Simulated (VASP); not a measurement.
# SrSO4 (F-43m) in VASP: single point with PBEsol

Aim: the single point of SrSO4 with PBEsol.

Everything below comes from runs of VASP 6.6.1. Logs are shortened: lines on timing, memory, paths and dates and some standing lists are left out, and cuts for length are marked.

## (1) The cell of the first run

The structure is cubic, space group F-43m (No. 216). Conventional cell: a = 7.117 Å, b = 7.117 Å, c = 7.117 Å, α = 90.00°, β = 90.00°, γ = 90.00°. Within 3.9 Å of Sr (site symmetry -43m) lie 12 O at 2.96 Å and 6 S at 3.56 Å. Within 2.0 Å of S (site symmetry -43m) lie 4 O at 1.48 Å. Within 2.0 Å of O (site symmetry 3m) lie 1 S at 1.48 Å.

## (2) Single point, PBEsol

Contents of INCAR:

```
PREC     = Accurate       # precision mode
ENCUT    = 1340           # plane-wave cutoff, eV
EDIFF    = 1E-6           # SCF threshold, eV
ISMEAR   = 0              # smearing method
SIGMA    = 0.01           # smearing width, eV
LREAL    = False          # projectors in reciprocal space
LASPH    = True           # aspherical terms in the spheres
NELM     = 120            # most SCF steps
ALGO     = Normal         # electronic algorithm
ISIF     = 2              # what is computed and relaxed
LWAVE    = False          # write WAVECAR
LCHARG   = False          # write CHGCAR
GGA      = PS             # functional
NBANDS   = 29             # bands
GGA_COMPAT= False
```

Contents of KPOINTS:

```
regular mesh
0
Gamma
  4 4 4
```

Contents of POSCAR:

```
SrSO4
1.0
    0.0000000000      3.5585559710      3.5585559710
    3.5585559710      0.0000000000      3.5585559710
    3.5585559710      3.5585559710      0.0000000000
Sr S O
1 1 4
Direct
    0.5000000000      0.5000000000      0.5000000000
    0.0000000000      0.0000000000      0.0000000000
    0.1204119880      0.6387640360      0.1204119880
    0.1204119880      0.1204119880      0.1204119880
    0.6387640360      0.1204119880      0.1204119880
    0.1204119880      0.1204119880      0.6387640360
```

Potentials or basis: VASP PAW PBE potentials, release 64 (Sr_sv, S, O_h).

Launch:

```bash
$ cat potpaw_PBE.64/Sr_sv/POTCAR potpaw_PBE.64/S/POTCAR potpaw_PBE.64/O_h/POTCAR > POTCAR
$ mpirun -np 1 vasp_std > vasp.out
```

OUTCAR:

```text
PREC = Accurate
   ENCUT = 1340
   EDIFF = 1E-6
   ISMEAR = 0
   LREAL = False
   LASPH = True
   NELM = 120
   ISIF = 2
   GGA = PS

 ion  position               nearest neighbor table
   1  0.500  0.500  0.500-   3 2.96   4 2.96   6 2.96   4 2.96   5 2.96   6 2.96   3 2.96   4 2.96
                             5 2.96   3 2.96   5 2.96   6 2.96   2 3.56   2 3.56   2 3.56   2 3.56
   2  0.000  0.000  0.000-   3 1.48   4 1.48   5 1.48   6 1.48   1 3.56   1 3.56   1 3.56   1 3.56
                             1 3.56   1 3.56
   3  0.120  0.639  0.120-   2 1.48   1 2.96   1 2.96   1 2.96
   4  0.120  0.120  0.120-   2 1.48   1 2.96   1 2.96   1 2.96
   5  0.639  0.120  0.120-   2 1.48   1 2.96   1 2.96   1 2.96
   6  0.120  0.120  0.639-   2 1.48   1 2.96   1 2.96   1 2.96

  LATTYP: Found a face centered cubic cell.
 ALAT       =     7.1171119420

  Lattice vectors:

 A1 = (   0.0000000000,   3.5585559710,   3.5585559710)
 A2 = (   3.5585559710,   0.0000000000,   3.5585559710)
 A3 = (   3.5585559710,   3.5585559710,   0.0000000000)

Analysis of symmetry for initial positions (statically):
=====================================================================
 Subroutine PRICEL returns:
 Original cell was already a primitive cell.

 Routine SETGRP: Setting up the symmetry group for a
 face centered cubic supercell.

 Subroutine GETGRP returns: Found 24 space group operations
 (whereof 24 operations were pure point group operations)
 out of a pool of 48 trial point group operations.

The static configuration has the point symmetry T_d .

Analysis of symmetry for dynamics (positions and initial velocities):
=====================================================================
 Subroutine PRICEL returns:
 Original cell was already a primitive cell.

 Routine SETGRP: Setting up the symmetry group for a
 face centered cubic supercell.

 Subroutine GETGRP returns: Found 24 space group operations
 (whereof 24 operations were pure point group operations)
 out of a pool of 48 trial point group operations.

The dynamic configuration has the point symmetry T_d .

 Subroutine INISYM returns: Found 24 space group operations
 (whereof 24 operations are pure point group operations),
 and found     1 'primitive' translations

----------------------------------------------------------------------------------------

                                     Primitive cell

[... 82 lines left out ...]
   LREAL  =      F    real-space projection
   EDIFFG = 0.1E-04   stopping-criterion for IOM
   NSW    =      0    number of steps for IOM
   IBRION =     -1    ionic relax: 0-MD 1-quasi-New 2-CG
   NFREE  =      0    steps in history (QN), initial steepest desc. (CG)
   ISIF   =      2    stress and relaxation
   ISYM   =      2    0-nonsym 1-usesym 2-fastsym
   POTIM  = 0.5000    time-step for ionic-motion
   TEBEG  =    0.0;   TEEND  =   0.0 temperature during run
   PSTRESS=    0.0 pullay stress
   NELECT =      40.0000    total number of electrons
   NUPDOWN=      -1.0000    fix difference up-down
   EMIN   =  10.00;   EMAX   =-10.00  energy-range for DOS
   EFERMI =   0.00;   METHOD = LEGACY
   ISMEAR =     0;   SIGMA  =   0.01  broadening in eV -4-tet -1-fermi 0-gaus
   EFERMI_NEDOS =   21; number of points for ismear=-14 and -15
   IALGO  =     38    algorithm
   IMIX   =      4    mixing-type and parameters
     AMIX     =   0.40;   BMIX     =  1.00
     AMIX_MAG =   1.60;   BMIX_MAG =  1.00
  volume/ion in A,a.u.               =      15.02       101.37
  Fermi-wavevector in a.u.,A,eV,Ry     =   1.248756  2.359807 21.216821  1.559392
  Thomas-Fermi vector in A             =   2.382828
   LORBIT       =      0    0 simple, 1 ext, 2 COOP (PROOUT), +10 PAW based schemes
   GGA     = PS    functional components
   LHFCALC =     F    Hartree Fock is set to
   AEXX    =    0.0000 exact exchange contribution
   IVDW    =     0    specifies the selected vdW correction
   LEPSILON=     F    determine dielectric tensor
   LRPA    =     F    only Hartree local field effects (RPA)
 non-spin polarized calculation
 Gauss-broadening in eV      SIGMA  =   0.01
  energy-cutoff  :     1340.00
  volume of cell :       90.13
 maximum number of plane-waves:     10096
   NGX = 31   NGY = 31   NGZ = 31

 number of electron      39.9999999 magnetization

 Free energy of the ion-electron system (eV)
  ---------------------------------------------------
  ext. energy  EPLUGINS =         0.00000000
  ---------------------------------------------------
  free energy    TOTEN  =       -39.71148397 eV

  energy without entropy =      -39.71148397  energy(sigma->0) =      -39.71148397

 E-fermi :   1.7596     XC(G=0):  -9.2814

 val. band max:        1.6960748316   @ k =   0.5000   0.0000   0.0000
 cond. band min:       5.5967332877   @ k =   0.0000   0.0000   0.0000
 fundamental gap:      3.9006584561
 Fermi energy:         1.7596428598

 k-point     1 :       0.0000    0.0000    0.0000
  band No.  band energies     occupation
      1     -32.1048      2.00000
      2     -21.3808      2.00000
      3     -16.8853      2.00000
      4     -16.8853      2.00000
      5     -16.8853      2.00000
      6     -14.0313      2.00000
[... 245 lines left out ...]
     28      11.2081      0.00000
     29      11.4675      0.00000

------------------------ aborting loop because EDIFF is reached ----------------------------------------

  FORCE on cell =-STRESS in cart. coord.  units (eV):
  Direction    XX          YY          ZZ          XY          YZ          ZX
  --------------------------------------------------------------------------------------
  -------------------------------------------------------------------------------------
  Total       -0.6937627     -0.6937627     -0.6937627     -0.0000000      0.0000000      0.0000000
  in kB      -12.3330402    -12.3330402    -12.3330402     -0.0000000      0.0000000      0.0000000
  external PRESSURE =     -12.3330402 kB  Pullay stress =       0.0000000 kB

 VOLUME and BASIS-vectors are now :
 -----------------------------------------------------------------------------
  energy-cutoff  :     1340.00
  volume of cell :       90.13
      direct lattice vectors                 reciprocal lattice vectors
     0.000000000  3.558555971  3.558555971    -0.140506431  0.140506431  0.140506431
     3.558555971  0.000000000  3.558555971     0.140506431 -0.140506431  0.140506431
     3.558555971  3.558555971  0.000000000     0.140506431  0.140506431 -0.140506431

 POSITION                                       TOTAL-FORCE (eV/Angst)
 -----------------------------------------------------------------------------------
      3.55856      3.55856      3.55856        -0.000000     -0.000000     -0.000000
      0.00000      0.00000      0.00000        -0.000000     -0.000000     -0.000000
      2.70157      0.85699      2.70157         0.178182     -0.178182      0.178182
      0.85699      0.85699      0.85699        -0.178182     -0.178182     -0.178182
      0.85699      2.70157      2.70157        -0.178182      0.178182      0.178182
      2.70157      2.70157      0.85699         0.178182      0.178182     -0.178182
 -----------------------------------------------------------------------------------
    total drift:                               -0.000000     -0.000000     -0.000000

  FREE ENERGIE OF THE ION-ELECTRON SYSTEM (eV)
  ---------------------------------------------------
  free  energy   TOTEN  =       -39.7114839727 eV

  energy  without entropy=      -39.7114839727  energy(sigma->0) =      -39.71148397
```

OSZICAR:

```text
N       E                     dE             d eps       ncg     rms          rms(c)
DAV:   1     0.436731103068E+03    0.43673E+03   -0.34991E+04   464   0.271E+03
DAV:   2     0.111167712953E+02   -0.42561E+03   -0.40387E+03   615   0.424E+02
DAV:   3    -0.427032043828E+02   -0.53820E+02   -0.53237E+02   584   0.138E+02
DAV:   4    -0.448438018496E+02   -0.21406E+01   -0.21327E+01   771   0.241E+01
DAV:   5    -0.448911491320E+02   -0.47347E-01   -0.47311E-01   665   0.317E+00    0.442E+01
DAV:   6    -0.397715299869E+02    0.51196E+01   -0.19635E+01   537   0.229E+01    0.231E+01
DAV:   7    -0.397253521988E+02    0.46178E-01   -0.13056E+00   656   0.661E+00    0.960E+00
DAV:   8    -0.397009459643E+02    0.24406E-01   -0.13429E-01   744   0.271E+00    0.637E-01
DAV:   9    -0.397043064820E+02   -0.33605E-02   -0.14612E-02   632   0.697E-01    0.294E-01
DAV:  10    -0.397096260982E+02   -0.53196E-02   -0.30451E-03   552   0.324E-01    0.155E-01
DAV:  11    -0.397113559177E+02   -0.17298E-02   -0.13530E-03   568   0.161E-01    0.625E-02
DAV:  12    -0.397114606522E+02   -0.10473E-03   -0.10340E-04   640   0.454E-02    0.295E-02
DAV:  13    -0.397114824447E+02   -0.21792E-04   -0.21620E-05   600   0.212E-02    0.119E-02
DAV:  14    -0.397114837492E+02   -0.13044E-05   -0.13583E-06   552   0.637E-03    0.363E-03
DAV:  15    -0.397114839727E+02   -0.22356E-06   -0.33590E-07   440   0.365E-03
   1 F= -.39711484E+02 E0= -.39711484E+02  d E =-.995662E-21
```

stdout:

```text
POSCAR found type information on POSCAR SrS O
 POSCAR found :  3 types and       6 ions
 scaLAPACK will be used
 -----------------------------------------------------------------------------
|                                                                             |
|                                                                             |
|     You enforced a specific xc type in the INCAR file but a different       |
|     I HOPE YOU KNOW WHAT YOU ARE DOING!                                     |
|                                                                             |
 -----------------------------------------------------------------------------

 LDA part: xc-table for (Slater+PW92), standard interpolation
 POSCAR, INCAR and KPOINTS ok, starting setup
 FFT: planning ... GRIDC
 FFT: planning ... GRID_SOFT
 FFT: planning ... GRID
 WAVECAR not read
 entering main loop
```

Run time: 2 min. Hardware: 1 thread of Intel Xeon Platinum 8488C (Sapphire Rapids), shared host; peak memory 0.49 GiB.

What came out:

* Free energy: -39.7115 eV
* Pressure: -1.2 GPa
* Largest force: 0.309 eV/Å
* Band gap on the k mesh: 3.90 eV (least direct gap 3.91 eV)

Forces in eV/Å, atoms in the order of the input:
```
Sr   0.000  0.000  0.000
S    0.000  0.000  0.000
O    0.178 -0.178  0.178
O   -0.178 -0.178 -0.178
O   -0.178  0.178  0.178
O    0.178  0.178 -0.178
```

Caveat: the PAW data sets were made with another functional, which shifts forces and pressure a little. A k mesh can miss the band edges.
